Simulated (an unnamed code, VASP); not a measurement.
# Sb (Antimony) in two plane-wave programs

One calculation is typed for both programs; each brings its own data sets. How far apart do they land? Of the first pair: The structure shown is the start of the unnamed-code relaxation below; VASP solves that cell, so the two are compared at the walk's first step.

Calculated with the unnamed code; plane waves, with VASP 6.6.1 beside it; PBEsol.

### Step 1. The starting structure

The structure is trigonal, space group R-3m (No. 166). Conventional cell: a = 4.352 Å, b = 4.352 Å, c = 10.808 Å, α = 90.00°, β = 90.00°, γ = 120.00°. Nearest to Sb lie 6 Sb at 2.99 to 3.20 Å.

### Step 2. The unnamed code: relaxation, PBEsol

The unnamed code runs on its PAW soft_1 files.

The two programs are compared at the cell with which this relaxation starts, whose forces are those of its first step.

Input file input.yaml:

```yaml
crystal:
  lattice:
    - [2.1758201299, 1.2562103377, 3.6027107726]
    - [-2.1758201299, 1.2562103377, 3.6027107726]
    - [0.0, -2.5124206755, 3.6027107726]
  atoms:
    - { symbol: Sb, position: [0.2412969754, 0.2412969754, 0.2412969754] }
    - { symbol: Sb, position: [0.7587030246, 0.7587030246, 0.7587030246] }
kpoints:
  mp_grid: { grid: [12, 12, 12] }
hamiltonian:
  xc: pbesol
  pseudopotentials: { kind: paw, paw: { folder: soft_1 }, xc_functional: pbe }
scf:
  occupations: { method: methfessel_paxton, width: 0.2 }
output:
  forces: true
  stress: true
  eigenvalues: true
relax:
  adjacent_minimum: "off"
  f_tol: 0.001
  max_steps: 60
  cell: { stress_tol: 0.01, fix: [volume] }
```

Run with:

```sh
> dft run input.yaml --threads 4 --pin off --max-ram 10240MiB --backend cpu --events-out ev --progress --plain --runs-dir out
```

Numbers of over 12 decimals in the logs are rounded to 6 here.

The log of the run:

```text
Engine: dft, x86_64-unknown-linux-gnu
Pseudopotentials: kind: paw
Pseudopotential: Sb, paw, valence charge 15, recommended cutoff 420 eV (normal), soft_1/Sb.paw
Functional definition: PBEsol
  exchange = pbesol_x
  correlation = pbesol_c
Crystal: 2 atoms, lattice volume = 59.083 Å³
Basis set: ecut = 420 eV, 1171 PW (Γ), exchange–correlation on 60×60×60 points (8 copies of the dense FFT grid, shifted against one another)
Bands: 19, of which v1, the nominal top of the filled ones, is band 15 counted from 1 (14 counted from 0)
Symmetry: 12 space group operations
Space group: R-3m (ITA 166), of the structure as read, at distance tolerance 3.9e-5 Å
k-points: 189 of 1728
Non-local potential: Sb, projectors of the file, l = 0: 2, l = 1: 2, l = 2: 2, l = 3: 1
PAW form: soft (Blöchl's): semilocal exchange-correlation on the pseudo side does not see the compensation charge
PAW frozen core: Sb, regenerated for the run's functional, and the local potential with it (the file was generated under x = pbe(κ = 0.804, μ = 0.219515), c = pbe(β = 0.066725))
PAW one-centre angular grid: Sb, 590 points (default); XC on 64 Gauss nodes
Initial density: superposition of atomic densities (chi_scale 0.1, normalization cell)
Initial wavefunctions: pseudopotential atomic-orbital guess
Functional: x = pbesol(κ = 0.804, μ = 0.123457), c = pbesol(β = 0.046)
SCF iter   1: F=—  HF=-12816.312532 eV  |F-HF|=—  |Δ(HF+E_count)|=         —  Δρ=1.33e-2  dr2=8.14e-2  ethr=3.10e-3  ⟨swp⟩=5.9  Hψ=18376  notcnv=0
preconditioner: auto → Kerker (q_TF=auto, 2.437 Å⁻¹)  [metal: Δε(μ)=0.040 eV  Ē_g=8.679 eV  σ=0.200 eV  W_gap=0.17  n_scr=14 (ndim 8)  ℏωp=15.3 eV  f_vac=0.000  D(μ)=0.47/eV (n_scr^D=0)]
SCF iter   2: F=—  HF=-12816.306139 eV  |F-HF|=—  |Δ(HF+E_count)|=   6.39e-3  S|Δr|=    0.00e0  Δρ=8.67e-3  dr2=3.54e-2  ethr=2.71e-4  ⟨swp⟩=1.0  Hψ=5107  notcnv=0
SCF iter   3: F=—  HF=-12816.303622 eV  |F-HF|=—  |Δ(HF+E_count)|=   2.52e-3  S|Δr|=    0.00e0  Δρ=1.04e-3  dr2=8.66e-4  ethr=1.18e-4  ⟨swp⟩=2.0  Hψ=6431  notcnv=0
SCF iter   4: F=—  HF=-12816.303719 eV  |F-HF|=—  |Δ(HF+E_count)|=   9.75e-5  S|Δr|=    0.00e0  Δρ=5.90e-4  dr2=1.61e-4  ethr=2.89e-6  ⟨swp⟩=2.0  Hψ=6435  notcnv=0
SCF iter   5: F=—  HF=-12816.303608 eV  |F-HF|=—  |Δ(HF+E_count)|=   1.12e-4  S|Δr|=    0.00e0  Δρ=2.00e-4  dr2=4.14e-5  ethr=5.35e-7  ⟨swp⟩=2.0  Hψ=6430  notcnv=0
SCF iter   6: F=—  HF=-12816.303619 eV  |F-HF|=—  |Δ(HF+E_count)|=   1.15e-5  S|Δr|=    0.00e0  Δρ=5.65e-5  dr2=3.08e-6  ethr=1.38e-7  ⟨swp⟩=2.0  Hψ=4261  notcnv=0
SCF iter   7: F=-12816.303619 eV  HF=-12816.303619 eV  |F-HF|=3.31e-8  |Δ(HF+E_count)|=   2.00e-7  S|Δr|=    0.00e0  Δρ=9.92e-6  dr2=5.54e-8  ethr=3.33e-10  ⟨swp⟩=4.6  Hψ=20375  notcnv=0
SCF 1 converged in 7 iterations: F = -12816.303619 eV  dr2 = 5.54e-8
  greatest PAW one-centre occupation: 0.996 electrons in one spin orbital (limit 2), on the Sb atom at site 1 (counted from 0), in its partial waves of l = 2
relax step   1: F+E_penalty+E_count = -12816.30361914 eV  Δ(F+E_penalty+E_count) = +0.000e0 eV  max|allowed force component| = 3.137e-1 eV/Å  Δτ_max = 0.0000 Å  P = -0.808 GPa  Ω = 59.083 Å³  fix = [volume]  reactions: volume -0.808 GPa  (7 SCF iters, dr2 threshold 1.00e-7 eV, accepted)
[...]
relax step   2: F+E_penalty+E_count = -12816.32284344 eV  Δ(F+E_penalty+E_count) = -1.922e-2 eV  max|allowed force component| = 1.020e-2 eV/Å  Δτ_max = 0.0528 Å  P = +0.228 GPa  Ω = 59.083 Å³  energy of the carried Pulay correction = -2.979e-18 eV  fix = [volume]  reactions: volume +0.228 GPa  (5 SCF iters, dr2 threshold 2.00e-7 eV, accepted)
[...]
relax step   4: F+E_penalty+E_count = -12816.32547838 eV  Δ(F+E_penalty+E_count) = -1.481e-4 eV  max|allowed force component| = 7.373e-3 eV/Å  Δτ_max = 0.0016 Å  P = +0.420 GPa  Ω = 59.083 Å³  energy of the carried Pulay correction = -2.979e-18 eV  fix = [volume]  reactions: volume +0.420 GPa  (4 SCF iters, dr2 threshold 6.15e-8 eV, accepted)
[...]
relax step   5: F+E_penalty+E_count = -12816.32548443 eV  Δ(F+E_penalty+E_count) = -6.049e-6 eV  max|allowed force component| = 1.135e-3 eV/Å  Δτ_max = 0.0010 Å  P = +0.445 GPa  Ω = 59.083 Å³  energy of the carried Pulay correction = -3.971e-18 eV  fix = [volume]  reactions: volume +0.445 GPa  (4 SCF iters, dr2 threshold 3.40e-9 eV, accepted)
[...]
relax step   6: F+E_penalty+E_count = -12816.32548458 eV  Δ(F+E_penalty+E_count) = -1.576e-7 eV  max|allowed force component| = 1.479e-4 eV/Å  Δτ_max = 0.0002 Å  P = +0.441 GPa  Ω = 59.083 Å³  energy of the carried Pulay correction = +1.986e-18 eV  fix = [volume]  reactions: volume +0.441 GPa  (4 SCF iters, dr2 threshold 8.05e-11 eV, accepted)
[...]
relax step   7: F+E_penalty+E_count = -12816.32548848 eV  Δ(F+E_penalty+E_count) = -3.895e-6 eV  max|allowed force component| = 1.757e-4 eV/Å  Δτ_max = 0.0000 Å  P = +0.441 GPa  Ω = 59.083 Å³  fix = [volume]  reactions: volume +0.441 GPa  stress off target by 6.76e-4 GPa on what of the cell is left free  SCF on the basis re-selected at this cell (its energy is not comparable with the rows above)  (6 SCF iters)
basis re-selected at this cell: Δ(F+E_penalty+E_count) = -3.895e-6 eV, ΔP = +0.001 GPa vs the last step (what re-selecting the basis moved, of the pressure what is left beyond the Pulay correction that the steps carried, after the strain that the cell walked since its last selection, with what the two solves' SCF thresholds leave and, on support functions, any second-order correction that the steps lacked; it is no m [...]
SCF converged after 6 iterations
Stability not checked: this state was not tested for a lower state beside it, because cold or Methfessel-Paxton smearing, or corrected tetrahedra, fill the levels in a way that the test cannot read (fill_not_monotonic; see scf.lower_state_search)
Free energy (F): -12816.325488 eV
Harris-Foulkes:  -12816.325488 eV  (|F-HF|=3.64e-12)
Internal energy: -12816.327873 eV  (E = F + TS)
E sigma→0 (E₀):  -12816.326085 eV
Entropy (-TS):   0.002384 eV (1.192 meV/atom)
Fermi energy:    10.425988 eV
--- Per-component energies (eV) ---
  E_band       = -325.674769
  E_kinetic    = 326.417978
  E_local      = -3124.628512  (includes V_loc(G=0)·N_el)
  E_nonlocal   = 782.591424
  E_hartree    = 1292.957056
  E_xc         = -196.838158
  E_vxc        = -182.111731  (∫ρ·V_xc dr)
  E_paw        = -8935.038134  (= ΣΔE_a)
  E_vpaw       = -713.858310  (= ΣTr[D̂ρ^β])
  E_aug_tail   = 0.000270  (compensation charges beyond the density's cutoff)
  E_ewald      = -2962.453506
  E_core_change = 0.663710  (= ΣΔE_core)
  E_smearing   = 0.002384  (= −TS)
  E_closure    = -0.000000  (closes the sum)
  Σ components = -12816.325488   (vs F -12816.325488, Δ=0.00e0)
--- Forces (eV/Å), atoms counted from 1 ---
  atom   1  Sb     0.00000000     0.00000000    -0.00017567
  atom   2  Sb    -0.00000000    -0.00000000     0.00017567
  max |Σ_I F_I| component: 2.71e-20 eV/Å
--- Stress (GPa, compression-positive) ---
        0.441158       0.000000      -0.000000
        0.000000       0.441158      -0.000000
       -0.000000      -0.000000       0.442173
  P = ⅓ Tr σ = 0.4415 GPa (4.415 kbar)
--- Band table (eV; the first three rows and the last of 189) ---
  k-point 0: bands = [... 11 lower, 5.7651, 8.4887, 8.6242, 8.6242, 12.8220, 13.3001, 13.3001, 15.4242]
  k-point 1: bands = [... 11 lower, 5.3770, 8.5107, 8.6161, 8.8159, 12.7238, 13.0682, 13.0711, 15.1190]
  k-point 2: bands = [... 11 lower, 4.4950, 8.5320, 8.6017, 9.1859, 12.3399, 12.4970, 12.5269, 14.9747]
  k-point 188: bands = [... 11 lower, 1.2440, 9.1938, 9.1938, 9.9913, 10.3816, 10.3816, 11.3613, 17.7885]
--- Relaxed structure (6 steps of the walk, 6 accepted, 1 SCFs on fresh bases) ---
  F+E_penalty+E_count = -12816.32548848 eV   max|allowed force component| = 1.757e-4 eV/Å   (the final SCF, on the basis selected at the relaxed cell)
  cell:  # Å, volume = 59.0835 Å³
    - [2.156923, 1.245300, 3.666114]
    - [-2.156923, 1.245300, 3.666114]
    - [0, -2.490601, 3.666114]
  atoms:
    - { symbol: Sb, position: [0.236134, 0.236134, 0.236134] }
    - { symbol: Sb, position: [0.763866, 0.763866, 0.763866] }
```

The job ended after 14 s (4 threads of Intel Xeon at 2.60GHz (Ice Lake), shared host; peak memory 0.55 GiB).

In the SCF lines HF is the Harris–Foulkes energy and dr2 the Hartree energy of the density residual, in eV; the loop may stop once dr2 is under the threshold and the program's other checks hold. Hψ counts applications of the Hamiltonian.

### Step 3. VASP: single point, PBEsol, start cell, pair 1

The same cell, functional, mesh and smearing now go to VASP, with its own data sets.

Lines of VASP's logs that name or quote its potential files are left out.

Input file INCAR:

```
SYSTEM = Sb
PREC = Accurate
ENCUT = 400
EDIFF = 1E-06
NELM = 120
ISMEAR = 1
SIGMA = 0.2
LREAL = .FALSE.
ALGO = Normal
GGA = PS
NBANDS = 11
LORBIT = 11
LWAVE = .FALSE.
LCHARG = .FALSE.
ISIF = 2
LASPH = .TRUE.
GGA_COMPAT = .FALSE.
KPAR = 2
```

Input file POSCAR:

```
Sb
1.0
    2.1758200000      1.2562100000      3.6027110000
   -2.1758200000      1.2562100000      3.6027110000
    0.0000000000     -2.5124210000      3.6027110000
Sb
2
Direct
    0.2412970257      0.2412970257      0.2412969296
    0.7587031070      0.7587031070      0.7587028050
```

Input file KPOINTS:

```
Automatic mesh
0
Gamma
12 12 12
0 0 0
```

PAW data sets: Sb (PBE family, release 64).

Run with:

```sh
> mpirun -np 2 vasp_std
```

The log of the run:

```text
[banner, memory and clock lines left out]
running    2 mpi-ranks, on    1 nodes
 distrk:  each k-point on    1 cores,    2 groups
 distr:  one band on    1 cores,    1 groups

 POSCAR found type information on POSCAR Sb
 POSCAR found :  1 types and       2 ions
|                                                                             |
|               ----> ADVICE to this user running VASP <----                  |
|                                                                             |
|     You enforced a specific xc type in the INCAR file but a different       |
|     [... a line on the potential file left out ...]
|     I HOPE YOU KNOW WHAT YOU ARE DOING!                                     |
|                                                                             |

 LDA part: xc-table for (Slater+PW92), standard interpolation
 POSCAR, INCAR and KPOINTS ok, starting setup
 FFT: planning ... GRIDC
 FFT: planning ... GRID_SOFT
 FFT: planning ... GRID
 WAVECAR not read
 entering main loop
       N       E                     dE             d eps       ncg     rms          rms(c)
DAV:   1     0.280315181716E+02    0.28032E+02   -0.31172E+03  4158   0.579E+02
DAV:   2    -0.760306761752E+01   -0.35635E+02   -0.34364E+02  5590   0.102E+02
DAV:   3    -0.909339602726E+01   -0.14903E+01   -0.14758E+01  4974   0.234E+01
DAV:   4    -0.910649534426E+01   -0.13099E-01   -0.13081E-01  4715   0.260E+00
DAV:   5    -0.910663998788E+01   -0.14464E-03   -0.14464E-03  4846   0.299E-01    0.279E+00
DAV:   6    -0.910152184472E+01    0.51181E-02   -0.10156E-03  4706   0.215E-01    0.166E+00
DAV:   7    -0.909806190298E+01    0.34599E-02   -0.27730E-03  4521   0.337E-01    0.657E-02
DAV:   8    -0.909809805532E+01   -0.36152E-04   -0.65348E-05  4845   0.557E-02    0.109E-02
DAV:   9    -0.909810115277E+01   -0.30974E-05   -0.31513E-06  4614   0.119E-02    0.216E-03
DAV:  10    -0.909810101998E+01    0.13279E-06   -0.38903E-07  2757   0.370E-03
   1 F= -.90981010E+01 E0= -.90986486E+01  d E =0.164270E-02
```

(Continued in part 2 of 2.)

[Lines on the potential files, build, host, timing and source positions are cut from VASP's logs without a mark.]

[Logs are printed without paths, hosts, clocks, repeated set-up lines and the standing remarks that a program may print on its own settings, such as how far it seeks lower states.]

[Hosts, paths, dates, database ids (printed as entryN), source tags and the programs' standing remarks are cut or masked in the printed files.]

[VASP runs that did not converge can be left out without a line of their own.]
